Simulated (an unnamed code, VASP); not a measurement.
# Cross-check of Cs2V4O9 (P4_2/m) between VASP and the unnamed code, part 2 of 2

Wanted: the spread between two codes on one cell, functional and k mesh. The structure shown is the start of the unnamed-code relaxation below; VASP solves that cell, so the two are compared at the walk's first step.

VASP 6.6.1 and the unnamed code.

So far: The starting structure; the unnamed code: relaxation, PBE.

In doubt: warnings of the run leave room for a lower electronic state (step 2), so energies may not be the lowest and differences between runs may mislead.

## Step 3: VASP: single point, PBE, start cell

Level of this step: PBE, spin-polarised from a ferromagnetic start; plane waves and PAW (Cs_sv, V_sv, O) (VASP).

The same cell, functional, mesh and smearing now go to VASP, with its own data sets.

Lines of VASP's logs that name or quote its potential files are left out.

Input file INCAR:

```
SYSTEM = Cs2V4O9
PREC = Accurate
ENCUT = 520
EDIFF = 1E-06
NELM = 200
ISMEAR = -1
SIGMA = 0.05
LREAL = .FALSE.
ALGO = Normal
GGA = PE
NBANDS = 148
ISPIN = 2
MAGMOM = -0 -0 -0 -0 0.68 0.68 0.68 0.68 0.68 0.68 0.68 0.68 -0.05 -0.05 -0.05 0 0 -0.05 0 -0.05 0 -0.05 0 0 0 0 -0.05 0 -0.05 0
LASPH = .TRUE.
LMAXMIX = 4
LORBIT = 11
LWAVE = .FALSE.
LCHARG = .FALSE.
ISIF = 2
GGA_COMPAT = .FALSE.
KPAR = 4
```

Input file POSCAR:

```
Cs2V4O9
1.0
    5.7315590000      0.0000000000      0.0000000000
    0.0000000000      5.7315590000      0.0000000000
    0.0000000000      0.0000000000     15.2721540000
Cs V O
4 8 18
Direct
    0.7302254936      0.7476051455      0.5000000000
    0.7476051455      0.2697746808      0.0000000000
    0.2697746808      0.2523950290      0.5000000000
    0.2523950290      0.7302254936      0.0000000000
    0.2875671349      0.1470642630      0.7979197630
    0.1470642630      0.7124330396      0.7020802370
    0.7124330396      0.8529359116      0.7979197630
    0.2875671349      0.1470642630      0.2020802371
    0.1470642630      0.7124330396      0.2979197630
    0.8529359116      0.2875671349      0.2979197630
    0.8529359116      0.2875671349      0.7020802370
    0.7124330396      0.8529359116      0.2020802371
    0.7666895692      0.7774222510      0.8997927699
    0.7774222510      0.2333106054      0.6002072301
    0.2225779234      0.7666895692      0.6002072301
    0.1811781926      0.3799098116      0.2841512239
    0.6200903628      0.1811781926      0.2158487761
    0.7774222510      0.2333106054      0.3997927699
    0.8188219820      0.6200903628      0.7158487761
    0.2333106054      0.2225779234      0.8997927699
    0.3799098116      0.8188219820      0.2158487761
    0.2333106054      0.2225779234      0.1002072301
    0.3799098116      0.8188219820      0.7841512239
    0.1811781926      0.3799098116      0.7158487761
    0.0000000873      0.0000000873      0.7500000000
    0.6200903628      0.1811781926      0.7841512239
    0.7666895692      0.7774222510      0.1002072301
    0.8188219820      0.6200903628      0.2841512239
    0.2225779234      0.7666895692      0.3997927699
    0.0000000873      0.0000000873      0.2500000000
```

Input file KPOINTS:

```
Automatic mesh
0
Gamma
7 7 3
0 0 0
```

Potentials, in the order of the species: Cs_sv, V_sv and O (PBE family, release 64).

Run with:

```
$ mpirun -np 4 vasp_std
```

Numbers of over 12 decimals in the logs are rounded to 6 here.

Log:

```text
[banner, memory and clock lines left out]
running    4 mpi-ranks, on    1 nodes
 distrk:  each k-point on    1 cores,    4 groups
 distr:  one band on    1 cores,    1 groups

 POSCAR found type information on POSCAR CsV O
 POSCAR found :  3 types and      30 ions
|                                                                             |
|               ----> ADVICE to this user running VASP <----                  |
|                                                                             |
|     You have a (more or less) 'large supercell' and for larger cells it     |
|     might be more efficient to use real-space projection operators.         |
|     Therefore, try LREAL= Auto in the INCAR file.                           |
|     Mind: For very accurate calculation, you might also keep the            |
|     reciprocal projection scheme (i.e. LREAL=.FALSE.).                      |
|                                                                             |

 LDA part: xc-table for (Slater+PW92), standard interpolation
 POSCAR, INCAR and KPOINTS ok, starting setup
 FFT: planning ... GRIDC
 FFT: planning ... GRID_SOFT
 FFT: planning ... GRID
 WAVECAR not read
 entering main loop
       N       E                     dE             d eps       ncg     rms          rms(c)
DAV:   1     0.325261764202E+04    0.32526E+04   -0.13633E+05 17056   0.165E+03
DAV:   2     0.133412448352E+03   -0.31192E+04   -0.30081E+04 17512   0.472E+02
DAV:   3    -0.285360371796E+03   -0.41877E+03   -0.41531E+03 17592   0.173E+02
DAV:   4    -0.300590270648E+03   -0.15230E+02   -0.15009E+02 18320   0.335E+01
DAV:   5    -0.301044785851E+03   -0.45452E+00   -0.44164E+00 18848   0.544E+00    0.109E+02
DAV:   6    -0.264069006616E+03    0.36976E+02   -0.69955E+02 21112   0.929E+01    0.643E+01
DAV:   7    -0.257578648607E+03    0.64904E+01   -0.57707E+02 20172   0.106E+02    0.564E+01
DAV:   8    -0.243447427775E+03    0.14131E+02   -0.51680E+01 18484   0.251E+01    0.278E+01
DAV:   9    -0.235017718394E+03    0.84297E+01   -0.24077E+01 20928   0.176E+01    0.600E+00
DAV:  10    -0.235087266886E+03   -0.69548E-01   -0.46003E+00 19736   0.625E+00    0.393E+00
DAV:  11    -0.234991481974E+03    0.95785E-01   -0.35760E-01 20632   0.189E+00    0.260E+00
DAV:  12    -0.234972547783E+03    0.18934E-01   -0.33538E-01 17968   0.181E+00    0.133E+00
DAV:  13    -0.234983452448E+03   -0.10905E-01   -0.77717E-02 20128   0.763E-01    0.483E-01
DAV:  14    -0.234984904940E+03   -0.14525E-02   -0.13060E-02 19080   0.370E-01    0.337E-01
DAV:  15    -0.234985182769E+03   -0.27783E-03   -0.29365E-03 18992   0.231E-01    0.173E-01
DAV:  16    -0.234986047003E+03   -0.86423E-03   -0.21695E-03 19616   0.129E-01    0.986E-02
DAV:  17    -0.234986169593E+03   -0.12259E-03   -0.32146E-04 20800   0.590E-02    0.564E-02
DAV:  18    -0.234986333436E+03   -0.16384E-03   -0.36847E-04 18752   0.500E-02    0.400E-02
DAV:  19    -0.234986332319E+03    0.11175E-05   -0.75522E-05 19448   0.271E-02    0.224E-02
DAV:  20    -0.234986345039E+03   -0.12720E-04   -0.10215E-04 18576   0.259E-02    0.162E-02
DAV:  21    -0.234986341722E+03    0.33178E-05   -0.19136E-05 17952   0.129E-02    0.650E-03
DAV:  22    -0.234986342205E+03   -0.48297E-06   -0.71590E-06 15232   0.660E-03
   1 F= -.23498634E+03 E0= -.23498617E+03  d E =-.337962E-03  mag=     7.9997
```

From OUTCAR (step 3):

```text
ion  position               nearest neighbor table
   1  0.730  0.748  0.500-
   2  0.748  0.270  0.000-
   3  0.270  0.252  0.500-
   4  0.252  0.730  0.000-
   5  0.288  0.147  0.798-  20 1.64  26 1.93  24 1.93  23 1.97  25 1.99
   6  0.147  0.712  0.702-  15 1.64  24 1.93  23 1.93  19 1.97  25 1.99
   7  0.712  0.853  0.798-  13 1.64  23 1.93  19 1.93  26 1.97  25 1.99
   8  0.288  0.147  0.202-  22 1.64  17 1.93  16 1.93  21 1.97  30 1.99
   9  0.147  0.712  0.298-  29 1.64  16 1.93  21 1.93  28 1.97  30 1.99
  10  0.853  0.288  0.298-  18 1.64  28 1.93  17 1.93  16 1.97  30 1.99
  11  0.853  0.288  0.702-  14 1.64  19 1.93  26 1.93  24 1.97  25 1.99
  12  0.712  0.853  0.202-  27 1.64  21 1.93  28 1.93  17 1.97  30 1.99
  13  0.767  0.777  0.900-   7 1.64
  14  0.777  0.233  0.600-  11 1.64
  15  0.223  0.767  0.600-   6 1.64
  16  0.181  0.380  0.284-   9 1.93   8 1.93  10 1.97
  17  0.620  0.181  0.216-   8 1.93  10 1.93  12 1.97
  18  0.777  0.233  0.400-  10 1.64
  19  0.819  0.620  0.716-  11 1.93   7 1.93   6 1.97
  20  0.233  0.223  0.900-   5 1.64
  21  0.380  0.819  0.216-  12 1.93   9 1.93   8 1.97
  22  0.233  0.223  0.100-   8 1.64
  23  0.380  0.819  0.784-   7 1.93   6 1.93   5 1.97
  24  0.181  0.380  0.716-   6 1.93   5 1.93  11 1.97
  25  0.000  0.000  0.750-   5 1.99  11 1.99   6 1.99   7 1.99
  26  0.620  0.181  0.784-   5 1.93  11 1.93   7 1.97
  27  0.767  0.777  0.100-  12 1.64
  28  0.819  0.620  0.284-  10 1.93  12 1.93   9 1.97
  29  0.223  0.767  0.400-   9 1.64
  30  0.000  0.000  0.250-   8 1.99  12 1.99  10 1.99   9 1.99

  LATTYP: Found a simple tetragonal cell.
 ALAT       =     5.7315590000
 C/A-ratio  =     2.6645724139

 Subroutine GETGRP returns: Found  8 space group operations
 (whereof  4 operations were pure point group operations)

The static configuration has the point symmetry C_2h.
 The point group associated with its full space group is C_4h.

 Found     26 irreducible k-points:

   k-points           NKPTS =     26   k-points in BZ     NKDIM =     26   number of bands    NBANDS=    148

   dimension x,y,z NGX =    48 NGY =   48 NGZ =  120
   dimension x,y,z NGXF=    96 NGYF=   96 NGZF=  240

   ENCUT  =  520.0 eV  38.22 Ry    6.18 a.u.  10.66 10.66 28.40*2*pi/ulx,y,z

   NELECT =     248.0000    total number of electrons

 k-points in reciprocal lattice and weights: Automatic mesh
   0.00000000  0.00000000  0.00000000       0.007
   0.14285714  0.00000000  0.00000000       0.027
   0.28571429  0.00000000  0.00000000       0.027
   0.42857143  0.00000000  0.00000000       0.027
   0.14285714  0.14285714  0.00000000       0.027
   0.28571429  0.14285714  0.00000000       0.027
  -0.28571429  0.14285714  0.00000000       0.027
   0.42857143  0.14285714  0.00000000       0.027
  -0.42857143  0.14285714  0.00000000       0.027
[...]
-0.42857143  0.28571429 -0.33333333       0.054
   0.42857143  0.42857143  0.33333333       0.054

 average (electrostatic) potential at core
       1 -47.8163       2 -47.8163       3 -47.8163       4 -47.8163       5 -78.0001
       6 -78.0002       7 -78.0001       8 -78.0001       9 -78.0002      10 -78.0001
      11 -78.0001      12 -78.0001      13 -72.5213      14 -72.5213      15 -72.5213
      16 -72.7015      17 -72.7015      18 -72.5213      19 -72.7015      20 -72.5213
      21 -72.7015      22 -72.5213      23 -72.7015      24 -72.7015      25 -73.1592
      26 -72.7015      27 -72.5213      28 -72.7015      29 -72.5213      30 -73.1592

 E-fermi :   4.1322

 spin component 1
 k-point     1 :       0.0000    0.0000    0.0000
  band No.  band energies     occupation
    ...
    124       3.2698      1.00000
    125       3.6292      0.99996
    126       3.6293      0.99996
    127       3.6391      0.99995
    128       3.6392      0.99995
    129       4.4731      0.00109
    130       4.5263      0.00038
    131       4.6309      0.00005
    132       4.6321      0.00005
    133       5.0756      0.00000
    ...

 k-point     2 :       0.1429    0.0000    0.0000
  band No.  band energies     occupation
    ...
    124       3.2513      1.00000
    125       3.5797      0.99998
    126       3.5895      0.99998
    127       3.6531      0.99993
    128       3.6623      0.99992
[...]
132       4.6586      0.00003
    133       4.9215      0.00000
    ...

 k-point     6 :       0.2857    0.1429    0.0000
  band No.  band energies     occupation
    ...
    124       3.2289      1.00000
    125       3.4783      1.00000
    126       3.4921      1.00000
    127       3.6745      0.99989
    128       3.6855      0.99987
    129       4.5961      0.00009
    130       4.6353      0.00004
    131       4.6404      0.00004
    132       4.6834      0.00002
    133       4.8228      0.00000
    ...

 spin component 2
 k-point     1 :       0.0000    0.0000    0.0000
  band No.  band energies     occupation
    ...
    116       0.2121      1.00000
    117       0.4175      1.00000
    118       0.4175      1.00000
    119       0.4214      1.00000
    120       0.4214      1.00000
    121       4.6851      0.00002
    122       4.6932      0.00001
    123       4.8855      0.00000
    124       4.8859      0.00000
    125       5.0233      0.00000
    ...

 k-point     2 :       0.1429    0.0000    0.0000
  band No.  band energies     occupation
    ...
    116       0.1809      1.00000
    117       0.4142      1.00000
    118       0.4174      1.00000
    119       0.4392      1.00000
    120       0.4679      1.00000
    121       4.6847      0.00002
    122       4.6966      0.00001
    123       4.8751      0.00000
    124       4.8903      0.00000
    125       4.9877      0.00000
    ...

 k-point     3 :       0.2857    0.0000    0.0000
  band No.  band energies     occupation
    ...
    116       0.1630      1.00000
    117       0.4162      1.00000
    118       0.4242      1.00000
    119       0.4900      1.00000
    120       0.5414      1.00000
    121       4.6726      0.00002
    122       4.6892      0.00001
    123       4.8398      0.00000
    124       4.8960      0.00000
    125       4.9442      0.00000
    ...

  Total        6.7025288      6.7025288      5.8055506      0.0000044      0.0000000      0.0000000
  in kB       21.4044188     21.4044188     18.5399335      0.0000141      0.0000000      0.0000000
  external PRESSURE =      20.4495903 kB  Pullay stress =       0.0000000 kB

  energy-cutoff  :      520.00
  volume of cell :      501.70
      direct lattice vectors                 reciprocal lattice vectors
     5.731559000  0.000000000  0.000000000     0.174472600  0.000000000  0.000000000
     0.000000000  5.731559000  0.000000000     0.000000000  0.174472600  0.000000000
     0.000000000  0.000000000 15.272154000     0.000000000  0.000000000  0.065478648

 POSITION                                       TOTAL-FORCE (eV/Angst)
 -----------------------------------------------------------------------------------
      4.18533      4.28494      7.63608         0.002227      0.007525      0.000000
      4.28494      1.54623      0.00000         0.007525     -0.002227      0.000000
      1.54623      1.44662      7.63608        -0.002227     -0.007525      0.000000
      1.44662      4.18533      0.00000        -0.007525      0.002227      0.000000
      1.64821      0.84291     12.18595         0.057334      0.078134      0.011084
      0.84291      4.08335     10.72228         0.078134     -0.057334     -0.011084
      4.08335      4.88865     12.18595        -0.057334     -0.078134      0.011084
      1.64821      0.84291      3.08620         0.057334      0.078134     -0.011084
      0.84291      4.08335      4.54988         0.078134     -0.057334      0.011084
      4.88865      1.64821      4.54988        -0.078134      0.057334      0.011084
      4.88865      1.64821     10.72228        -0.078134      0.057334     -0.011084
      4.08335      4.88865      3.08620        -0.057334     -0.078134     -0.011084
      4.39433      4.45584     13.74177         0.023946     -0.036361      0.075219
      4.45584      1.33723      9.16646        -0.036361     -0.023946     -0.075219
      1.27572      4.39433      9.16646         0.036361      0.023946     -0.075219
      1.03843      2.17748      4.33960         0.076845      0.031233      0.049189
      3.55408      1.03843      3.29648        -0.031233      0.076845     -0.049189
      4.45584      1.33723      6.10570        -0.036361     -0.023946      0.075219
      4.69313      3.55408     10.93255        -0.076845     -0.031233     -0.049189
      1.33723      1.27572     13.74177        -0.023946      0.036361      0.075219
      2.17748      4.69313      3.29648         0.031233     -0.076845     -0.049189
      1.33723      1.27572      1.53038        -0.023946      0.036361     -0.075219
      2.17748      4.69313     11.97568         0.031233     -0.076845      0.049189
      1.03843      2.17748     10.93255         0.076845      0.031233     -0.049189
      0.00000      0.00000     11.45412        -0.000000     -0.000000      0.000000
      3.55408      1.03843     11.97568        -0.031233      0.076845      0.049189
      4.39433      4.45584      1.53038         0.023946     -0.036361     -0.075219
      4.69313      3.55408      4.33960        -0.076845     -0.031233      0.049189
      1.27572      4.39433      6.10570         0.036361      0.023946      0.075219
      0.00000      0.00000      3.81804        -0.000000     -0.000000      0.000000
 -----------------------------------------------------------------------------------
    total drift:                               -0.018268     -0.005649     -0.000006

  FREE ENERGIE OF THE ION-ELECTRON SYSTEM (eV)
  ---------------------------------------------------
  free  energy   TOTEN  =      -234.9863422045 eV

  energy  without entropy=     -234.9860042429  energy(sigma->0) =     -234.98617322

 total charge
# of ion       s       p       d       tot
------------------------------------------
    1        1.833   4.718   0.026   6.577
    2        1.833   4.718   0.026   6.577
    3        1.833   4.718   0.026   6.577
    4        1.833   4.718   0.026   6.577
    5        2.308   6.326   3.180  11.814
    6        2.308   6.326   3.180  11.814
    7        2.308   6.326   3.180  11.814
    8        2.308   6.326   3.180  11.814
    9        2.308   6.326   3.180  11.814
   10        2.308   6.326   3.180  11.814
   11        2.308   6.326   3.180  11.814
   12        2.308   6.326   3.180  11.814
   13        1.593   3.394   0.000   4.987
   14        1.593   3.394   0.000   4.987
   15        1.593   3.394   0.000   4.987
   16        1.564   3.487   0.000   5.050
   17        1.564   3.487   0.000   5.050
   18        1.593   3.394   0.000   4.987
   19        1.564   3.487   0.000   5.050
   20        1.593   3.394   0.000   4.987
   21        1.564   3.487   0.000   5.050
   22        1.593   3.394   0.000   4.987
   23        1.564   3.487   0.000   5.050
   24        1.564   3.487   0.000   5.050
   25        1.561   3.533   0.000   5.094
   26        1.564   3.487   0.000   5.050
   27        1.593   3.394   0.000   4.987
   28        1.564   3.487   0.000   5.050
   29        1.593   3.394   0.000   4.987
   30        1.561   3.533   0.000   5.094
--------------------------------------------------
tot         54.173 131.587  25.547 211.307

 magnetization (x)
# of ion       s       p       d       tot
------------------------------------------
    1       -0.000  -0.001   0.000  -0.001
    2       -0.000  -0.001   0.000  -0.001
    3       -0.000  -0.001   0.000  -0.001
    4       -0.000  -0.001   0.000  -0.001
    5        0.014   0.009   0.971   0.993
    6        0.014   0.009   0.971   0.993
    7        0.014   0.009   0.971   0.993
    8        0.014   0.009   0.971   0.993
    9        0.014   0.009   0.971   0.993
   10        0.014   0.009   0.971   0.993
   11        0.014   0.009   0.971   0.993
   12        0.014   0.009   0.971   0.993
   13       -0.001  -0.052   0.000  -0.052
   14       -0.001  -0.052   0.000  -0.052
   15       -0.001  -0.052   0.000  -0.052
   16       -0.001  -0.004   0.000  -0.005
   17       -0.001  -0.004   0.000  -0.005
   18       -0.001  -0.052   0.000  -0.052
   19       -0.001  -0.004   0.000  -0.005
   20       -0.001  -0.052   0.000  -0.052
   21       -0.001  -0.004   0.000  -0.005
   22       -0.001  -0.052   0.000  -0.052
   23       -0.001  -0.004   0.000  -0.005
   24       -0.001  -0.004   0.000  -0.005
   25       -0.001  -0.005   0.000  -0.006
   26       -0.001  -0.004   0.000  -0.005
   27       -0.001  -0.052   0.000  -0.052
   28       -0.001  -0.004   0.000  -0.005
   29       -0.001  -0.052   0.000  -0.052
   30       -0.001  -0.005   0.000  -0.006
--------------------------------------------------
tot          0.090  -0.388   7.769   7.471

[... 3 further parts left out ...]
```

The magnetic state follows from one typed start and may not be the lowest.

## Step 4: Differences

Known differences besides the potentials themselves: VASP starts from the moments at which the unnamed code ended; the cutoff is 420 eV in the unnamed code and 520 eV in VASP. Total energies have different zeros and are not compared.

Forces on 10 of the 30 atoms, those with the largest forces and the largest differences (eV/Å; atoms numbered as in POSCAR):

| atom | unnamed code x, y, z | VASP x, y, z |
| --- | --- | --- |
| V5 | 0.020, 0.127, 0.228 | 0.057, 0.078, 0.011 |
| V6 | 0.127, -0.020, -0.228 | 0.078, -0.057, -0.011 |
| V7 | -0.020, -0.127, 0.228 | -0.057, -0.078, 0.011 |
| V8 | 0.020, 0.127, -0.228 | 0.057, 0.078, -0.011 |
| V10 | -0.127, 0.020, 0.228 | -0.078, 0.057, 0.011 |
| V11 | -0.127, 0.020, -0.228 | -0.078, 0.057, -0.011 |
| V12 | -0.020, -0.127, -0.228 | -0.057, -0.078, -0.011 |
| O13 | -0.030, 0.041, -0.191 | 0.024, -0.036, 0.075 |
| O14 | 0.041, 0.030, 0.191 | -0.036, -0.024, -0.075 |
| O15 | -0.041, -0.030, 0.191 | 0.036, 0.024, -0.075 |

The forces differ by 109 meV/Å r.m.s., which is 224.1 % of the r.m.s. force of 0.048 eV/Å (both taken over all components). Moments aren't recorded for both runs of this pair, so they may hold unlike magnetic states.

## Step 5: What came out

| Property | Result |
| --- | --- |
| r.m.s. force difference (single point, PBE, start cell) | 109 meV/Å |

The r.m.s. force difference is 109 meV/Å (single point, PBE, start cell), beyond the 12 meV/Å picked in this series as the mark of a large difference. What causes the difference of the single point, PBE, start cell pair stays open here. How closely two codes agree says nothing of how well the functional describes the real material.

[Lines on the potential files, build, host, timing and source positions are cut from VASP's logs without a mark.]

[Logs are printed without paths, hosts, clocks, repeated set-up lines and the standing remarks that a program may print on its own settings, such as how far it seeks lower states.]

[Hosts, paths, dates, database ids (printed as entryN), source tags and the programs' standing remarks are cut or masked in the printed files.]

[VASP runs that did not converge can be left out without a line of their own.]
